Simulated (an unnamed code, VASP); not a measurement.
# HfS2 in two plane-wave programs, part 2 of 2

Aim: how closely do two programs agree when they are given the same cell, functional and k mesh? The cell is taken from a series of runs on this material, whose earlier steps may have relaxed, scaled, displaced or heated it; both programs get it as it stands.

VASP 6.6.1 and the unnamed code.

So far: The structure; the unnamed code: zone-centre phonons, PBEsol with D3(BJ).

## (3) VASP: zone-centre phonons, PBEsol with D3(BJ)

Level of this step: PBEsol with D3(BJ); plane waves and PAW (S, Hf_pv) (VASP).

The same cell, functional and mesh now go to VASP, with its own data sets.

Lines of VASP's logs that name or quote its potential files are left out.

Input file INCAR:

```
SYSTEM = HfS2
PREC = Accurate
ENCUT = 500
EDIFF = 1E-08
NELM = 120
ISMEAR = 0
SIGMA = 0.01
LREAL = .FALSE.
ALGO = Normal
GGA = PS
IVDW = 12
NBANDS = 17
LASPH = .TRUE.
LORBIT = 11
LWAVE = .FALSE.
LCHARG = .FALSE.
ISIF = 2
IBRION = 6
NFREE = 2
POTIM = 0.015
NSW = 1
GGA_COMPAT = .FALSE.
EFERMI = MIDGAP
KPAR = 2
```

Input file POSCAR:

```
HfS2
1.0
    3.5400223982      0.0000000000      0.0000000000
   -1.7700111991      3.0657493268      0.0000000000
    0.0000000000      0.0000000000      5.5444960543
S Hf
2 1
Direct
    0.6666666667      0.3333333333      0.7362525028
    0.3333333333      0.6666666667      0.2637474972
    0.0000000000      0.0000000000      0.0000000000
```

Input file KPOINTS:

```
Automatic mesh
0
Gamma
15 15 8
0 0 0
```

PAW data sets: S and Hf_pv (PBE family, release 64).

Command:

```sh
$ mpirun -np 2 vasp_std
```

Numbers of over 12 decimals in the logs are rounded to 6 here.

What it wrote:

```text
[banner, memory and clock lines left out]
running    2 mpi-ranks, on    1 nodes
 distrk:  each k-point on    1 cores,    2 groups
 distr:  one band on    1 cores,    1 groups

 POSCAR found type information on POSCAR S Hf
 POSCAR found :  2 types and       3 ions
|                                                                             |
|               ----> ADVICE to this user running VASP <----                  |
|                                                                             |
|     You enforced a specific xc type in the INCAR file but a different       |
|     [... a line on the potential file left out ...]
|     I HOPE YOU KNOW WHAT YOU ARE DOING!                                     |
|                                                                             |

 LDA part: xc-table for (Slater+PW92), standard interpolation
 POSCAR, INCAR and KPOINTS ok, starting setup
 FFT: planning ... GRIDC
 FFT: planning ... GRID_SOFT
 FFT: planning ... GRID
 WAVECAR not read
 entering main loop
       N       E                     dE             d eps       ncg     rms          rms(c)
DAV:   1     0.866563912734E+02    0.86656E+02   -0.10871E+04  6528   0.113E+03
DAV:   2    -0.207277400750E+02   -0.10738E+03   -0.10477E+03  8624   0.241E+02
DAV:   3    -0.254763097453E+02   -0.47486E+01   -0.47342E+01  8768   0.442E+01
DAV:   4    -0.255281943939E+02   -0.51885E-01   -0.51860E-01  9091   0.537E+00
DAV:   5    -0.255291234987E+02   -0.92910E-03   -0.92884E-03  9187   0.667E-01    0.547E+01
DAV:   6    -0.241351969187E+02    0.13939E+01   -0.38563E+00  7616   0.959E+00    0.390E+01
DAV:   7    -0.240782126022E+02    0.56984E-01   -0.15665E+00  8785   0.733E+00    0.316E+00
DAV:   8    -0.240213594040E+02    0.56853E-01   -0.24023E-01  7814   0.296E+00    0.197E+00
DAV:   9    -0.240176308555E+02    0.37285E-02   -0.32397E-02  8708   0.105E+00    0.593E-01
DAV:  10    -0.240177608110E+02   -0.12996E-03   -0.26753E-03  8030   0.290E-01    0.306E-01
DAV:  11    -0.240178049537E+02   -0.44143E-04   -0.29761E-04  8663   0.107E-01    0.315E-01
DAV:  12    -0.240177714402E+02    0.33514E-04   -0.11597E-04  7616   0.608E-02    0.329E-02
DAV:  13    -0.240177721817E+02   -0.74156E-06   -0.73387E-06  8944   0.169E-02    0.299E-03
DAV:  14    -0.240177721638E+02    0.17907E-07   -0.23925E-07  8698   0.316E-03    0.134E-03
DAV:  15    -0.240177721597E+02    0.41523E-08   -0.30604E-08  8752   0.112E-03
   1 F= -.25039102E+02 E0= -.25039102E+02  d E =0.000000E+00
[... from here on, the cycles between the ionic steps are left out ...]
   2 F= -.25038512E+02 E0= -.25038512E+02  d E =0.000000E+00
   3 F= -.25038512E+02 E0= -.25038512E+02  d E =0.000000E+00
   4 F= -.25038649E+02 E0= -.25038649E+02  d E =0.000000E+00
   5 F= -.25037009E+02 E0= -.25037009E+02  d E =0.000000E+00
   6 F= -.25038594E+02 E0= -.25038594E+02  d E =0.000000E+00
   7 F= -.25038594E+02 E0= -.25038594E+02  d E =0.000000E+00
   8 F= -.25037160E+02 E0= -.25037160E+02  d E =0.000000E+00
 Finite differences progress:
  Degree of freedom:   4/  4
  Displacement:        1/  2
  Total:               7/  8
 bond charge predicted
       N       E                     dE             d eps       ncg     rms          rms(c)
DAV:   1    -0.240032747973E+02    0.12556E-01   -0.26505E+00  6530   0.126E+01    0.103E+00
DAV:   2    -0.240160886238E+02   -0.12814E-01   -0.14829E-01  8064   0.267E+00    0.432E-01
DAV:   3    -0.240159718457E+02    0.11678E-03   -0.19914E-03  8673   0.376E-01    0.245E-01
DAV:   4    -0.240158501204E+02    0.12173E-03   -0.35831E-04  9128   0.109E-01    0.126E-01
DAV:   5    -0.240158310401E+02    0.19080E-04   -0.74605E-05  8307   0.623E-02    0.580E-02
DAV:   6    -0.240158311839E+02   -0.14385E-06   -0.75099E-06  8633   0.183E-02    0.315E-02
DAV:   7    -0.240158316177E+02   -0.43376E-06   -0.77836E-06  7145   0.140E-02    0.209E-02
DAV:   8    -0.240158311518E+02    0.46588E-06   -0.17952E-06  7060   0.733E-03    0.539E-03
DAV:   9    -0.240158311732E+02   -0.21359E-07   -0.20341E-07  8611   0.251E-03    0.279E-03
DAV:  10    -0.240158311731E+02    0.44110E-10   -0.42926E-09  4095   0.501E-04
   9 F= -.25037160E+02 E0= -.25037160E+02  d E =0.000000E+00
 Finite differences progress:
  Degree of freedom:   4/  4
  Displacement:        2/  2
  Total:               8/  8
```

From OUTCAR (step 3):

```text
ion  position               nearest neighbor table
   1  0.667  0.333  0.736-   3 2.51   3 2.51   3 2.51
   2  0.333  0.667  0.264-   3 2.51   3 2.51   3 2.51
   3  0.000  0.000  0.000-   1 2.51   2 2.51   2 2.51   1 2.51   1 2.51   2 2.51

  LATTYP: Found a hexagonal cell.
 ALAT       =     3.5400223982
 C/A-ratio  =     1.5662319134

 Subroutine GETGRP returns: Found 12 space group operations
 (whereof 12 operations were pure point group operations)

The static configuration has the point symmetry D_3d.

 Found    192 irreducible k-points:

   k-points           NKPTS =    192   k-points in BZ     NKDIM =    192   number of bands    NBANDS=     17

   dimension x,y,z NGX =    28 NGY =   28 NGZ =   40
   dimension x,y,z NGXF=    56 NGYF=   56 NGZF=   80

   ENCUT  =  500.0 eV  36.75 Ry    6.06 a.u.   6.45  6.45 10.11*2*pi/ulx,y,z

   NELECT =      22.0000    total number of electrons

 k-points in reciprocal lattice and weights: Automatic mesh
   0.00000000  0.00000000  0.00000000       0.001
   0.06666667 -0.00000000  0.00000000       0.003
   0.13333333  0.00000000  0.00000000       0.003
   0.20000000  0.00000000  0.00000000       0.003
   0.26666667  0.00000000  0.00000000       0.003
   0.33333333 -0.00000000  0.00000000       0.003
   0.40000000  0.00000000  0.00000000       0.003
   0.46666667 -0.00000000  0.00000000       0.003
   0.06666667  0.06666667  0.00000000       0.003
[...]
0.33333333  0.26666667  0.50000000       0.007
   0.33333333  0.33333333  0.50000000       0.001

 Edisp (eV)   -1.02133

 average (electrostatic) potential at core
       1 -86.3900       2 -86.3209       3 -37.6623

 E-fermi :   4.8418

 k-point     1 :       0.0000    0.0000    0.0000
  band No.  band energies     occupation
    ...
      7       1.4502      2.00000
      8       1.4502      2.00000
      9       4.3146      2.00000
     10       4.3146      2.00000
     11       4.6216      2.00000
     12       6.2471      0.00000
     13       6.2471      0.00000
     14       6.6930      0.00000
     15       9.4817      0.00000
     16       9.4817      0.00000
    ...

 k-point     2 :       0.0667   -0.0000    0.0000
  band No.  band energies     occupation
    ...
      7       1.3842      2.00000
      8       1.4801      2.00000
      9       3.9078      2.00000
     10       4.1494      2.00000
     11       4.5856      2.00000
     12       6.2669      0.00000
     13       6.4285      0.00000
     14       6.7777      0.00000
     15       9.2547      0.00000
     16       9.4911      0.00000
    ...

 k-point     3 :       0.1333    0.0000    0.0000
  band No.  band energies     occupation
    ...
      7       1.2273      2.00000
      8       1.5604      2.00000
      9       3.0322      2.00000
     10       3.7967      2.00000
     11       4.4184      2.00000
     12       6.1347      0.00000
     13       6.8181      0.00000
     14       7.0401      0.00000
     15       9.2853      0.00000
     16       9.5631      0.00000
    ...

 Edisp (eV)   -1.02133

  Total      -0.00590    -0.00590     0.01238     0.00000     0.00000     0.00000
  in kB      -0.15721    -0.15721     0.32975     0.00000     0.00000     0.00000
  external pressure =        0.01 kB  Pullay stress =        0.00 kB

  energy-cutoff  :      500.00
  volume of cell :       60.17
      direct lattice vectors                 reciprocal lattice vectors
     3.540022398  0.000000000  0.000000000     0.282484088  0.163092264  0.000000000
    -1.770011199  3.065749327  0.000000000     0.000000000  0.326184529  0.000000000
     0.000000000  0.000000000  5.544496054     0.000000000  0.000000000  0.180359043

 POSITION                                       TOTAL-FORCE (eV/Angst)
 -----------------------------------------------------------------------------------
      1.77001      1.02192      4.08215        -0.000000      0.000000     -0.074712
     -0.00000      2.04383      1.46235        -0.000000     -0.000000     -0.183066
      0.00000      0.00000     -0.01500         0.000000     -0.000000      0.257779
 -----------------------------------------------------------------------------------
    total drift:                                0.000001      0.000000      0.000012

  FREE ENERGIE OF THE ION-ELECTRON SYSTEM (eV)
  ---------------------------------------------------
  free  energy   TOTEN  =       -25.0371600482 eV

  energy  without entropy=      -25.0371600482  energy(sigma->0) =      -25.03716005

 Eigenvectors and eigenvalues of the dynamical matrix
 ----------------------------------------------------

   1 f  =   10.313460 THz    64.801381 2PiTHz  344.020001 cm-1    42.653025 meV
             X         Y         Z           dx          dy          dz
      1.770011  1.021916  4.082149     0.000000    0.000000    0.707107
     -0.000000  2.043833  1.462347     0.000000   -0.000000   -0.707107
      0.000000  0.000000  0.000000     0.000000   -0.000000    0.000000

   2 f  =    9.433823 THz    59.274458 2PiTHz  314.678461 cm-1    39.015139 meV
             X         Y         Z           dx          dy          dz
      1.770011  1.021916  4.082149     0.000000    0.000000    0.606472
     -0.000000  2.043833  1.462347     0.000000    0.000000    0.606472
      0.000000  0.000000  0.000000     0.000000   -0.000000   -0.514182

   3 f  =    7.919037 THz    49.756775 2PiTHz  264.150631 cm-1    32.750489 meV
             X         Y         Z           dx          dy          dz
      1.770011  1.021916  4.082149     0.707107    0.000000    0.000000
     -0.000000  2.043833  1.462347    -0.707107   -0.000000   -0.000000
      0.000000  0.000000  0.000000     0.000000    0.000000    0.000000

   4 f  =    7.919037 THz    49.756775 2PiTHz  264.150631 cm-1    32.750489 meV
             X         Y         Z           dx          dy          dz
      1.770011  1.021916  4.082149    -0.000000   -0.707107    0.000000
     -0.000000  2.043833  1.462347    -0.000000    0.707107    0.000000
      0.000000  0.000000  0.000000    -0.000000   -0.000000    0.000000

   5 f  =    4.812625 THz    30.238613 2PiTHz  160.531882 cm-1    19.903408 meV
             X         Y         Z           dx          dy          dz
      1.770011  1.021916  4.082149     0.606170   -0.000000   -0.000000
     -0.000000  2.043833  1.462347     0.606170   -0.000000    0.000000
      0.000000  0.000000  0.000000    -0.514893   -0.000000    0.000000

   6 f  =    4.812625 THz    30.238613 2PiTHz  160.531882 cm-1    19.903408 meV
             X         Y         Z           dx          dy          dz
      1.770011  1.021916  4.082149    -0.000000   -0.606170   -0.000000
     -0.000000  2.043833  1.462347    -0.000000   -0.606170   -0.000000
      0.000000  0.000000  0.000000    -0.000000    0.514893   -0.000000

   7 f/i=    0.000581 THz     0.003650 2PiTHz    0.019375 cm-1     0.002402 meV
             X         Y         Z           dx          dy          dz
      1.770011  1.021916  4.082149    -0.000000   -0.000000    0.363582
     -0.000000  2.043833  1.462347    -0.000000   -0.000000    0.363582
      0.000000  0.000000  0.000000    -0.000000   -0.000000    0.857681

   8 f/i=    0.004286 THz     0.026930 2PiTHz    0.142970 cm-1     0.017726 meV
             X         Y         Z           dx          dy          dz
      1.770011  1.021916  4.082149     0.363529    0.020097    0.000000
     -0.000000  2.043833  1.462347     0.363529    0.020097    0.000000
      0.000000  0.000000  0.000000     0.855948    0.047319    0.000000

   9 f/i=    0.004286 THz     0.026930 2PiTHz    0.142970 cm-1     0.017726 meV
             X         Y         Z           dx          dy          dz
      1.770011  1.021916  4.082149     0.020097   -0.363529   -0.000000
     -0.000000  2.043833  1.462347     0.020097   -0.363529   -0.000000
      0.000000  0.000000  0.000000     0.047319   -0.855948   -0.000000

 ELASTIC MODULI CONTR FROM IONIC RELAXATION (kBar)
 Direction    XX          YY          ZZ          XY          YZ          ZX
 --------------------------------------------------------------------------------
 XX        -539.7593   -322.5770   -662.5385     -0.0000    296.4713      0.0000
 YY        -322.5770   -539.7593   -662.5385     -0.0000   -296.4713      0.0000
 ZZ        -662.5385   -662.5385  -1018.0651     -0.0000      0.0000      0.0000
 XY          -0.0000     -0.0000     -0.0000   -108.5911     -0.0000    296.4712
 YZ         296.4713   -296.4713      0.0000     -0.0000   -809.4145      0.0000
 ZX           0.0000      0.0000      0.0000    296.4712      0.0000   -809.4138
 --------------------------------------------------------------------------------

 total charge
# of ion       s       p       d       tot
------------------------------------------
    1        1.340   2.412   0.000   3.751
    2        1.340   2.412   0.000   3.751
    3        0.320   6.574   1.530   8.423
--------------------------------------------------
tot          2.999  11.397   1.530  15.926

[... 3 further parts left out ...]
```

CONTCAR:

```
HfS2
   1.00000000000000
     3.5400223982000001    0.0000000000000000    0.0000000000000000
    -1.7700111991000000    3.0657493267999998    0.0000000000000000
     0.0000000000000000    0.0000000000000000    5.5444960542999997
  S               Hf
     2     1
Direct
     0.6666666667000030    0.3333333332999970    0.7362525027999993
     0.3333333332999970    0.6666666667000030    0.2637474972000007
     0.0000000000000000    0.0000000000000000   -0.0027053856388565
```

Harder data sets than Hf_pv exist (the GW ones), and pressures, volumes and forces can shift noticeably with them.

Levels, forces or a CONTCAR printed for this step are those of its last displaced cell, not of the structure at rest.

## (4) Comparison

Known differences besides the potentials themselves: fixed occupations in the unnamed code, narrow Gaussian smearing in VASP; the data sets hold 38 valence electrons in the unnamed code (on its PAW soft_1 files) and 22 in VASP; the cutoff is 420 eV in the unnamed code and 500 eV in VASP; the unnamed code makes its cores anew for this functional, VASP keeps those of its PBE data sets; the unnamed code takes the dispersion share of the force constants at frozen C6 weights, VASP differentiates the full forces; VASP uses finite displacements, the unnamed code perturbation theory. Total energies have different zeros and are not compared.

The two programs side by side:

```
                  quantity  unnamed  VASP  difference
optical mode 1 to 2 (cm⁻¹)   161.0  160.5     +0.30 %
optical mode 3 to 4 (cm⁻¹)   264.4  264.2     +0.10 %
     optical mode 5 (cm⁻¹)   313.6  314.7     -0.34 %
     optical mode 6 (cm⁻¹)   343.2  344.0     -0.23 %
```

Modes are paired by rising frequency, not by their patterns, so a pair may set unlike modes beside each other; they are those without the splitting of longitudinal modes.

## (5) Summary of results

| Quantity | Value |
| --- | --- |
| r.m.s. difference of the optical zone-centre modes, each program's sorted by frequency (zone-centre phonons, PBEsol with D3(BJ)) | 0.63 cm⁻¹ |

The r.m.s. difference of the optical zone-centre modes, each program's sorted by frequency is 0.63 cm⁻¹ (zone-centre phonons, PBEsol with D3(BJ)). The data sets hold unlike numbers of valence electrons (38 in the unnamed code and 22 in VASP), so part of the differences may come from the potentials. How closely two codes agree says nothing of how well the functional describes the real material.

[Lines on the potential files, build, host, timing and source positions are cut from VASP's logs without a mark.]

[Logs are printed without paths, hosts, clocks, repeated set-up lines and the standing remarks that a program may print on its own settings, such as how far it seeks lower states.]

[Hosts, paths, dates, database ids (printed as entryN), source tags and the programs' standing remarks are cut or masked in the printed files.]

[VASP runs that did not converge can be left out without a line of their own.]
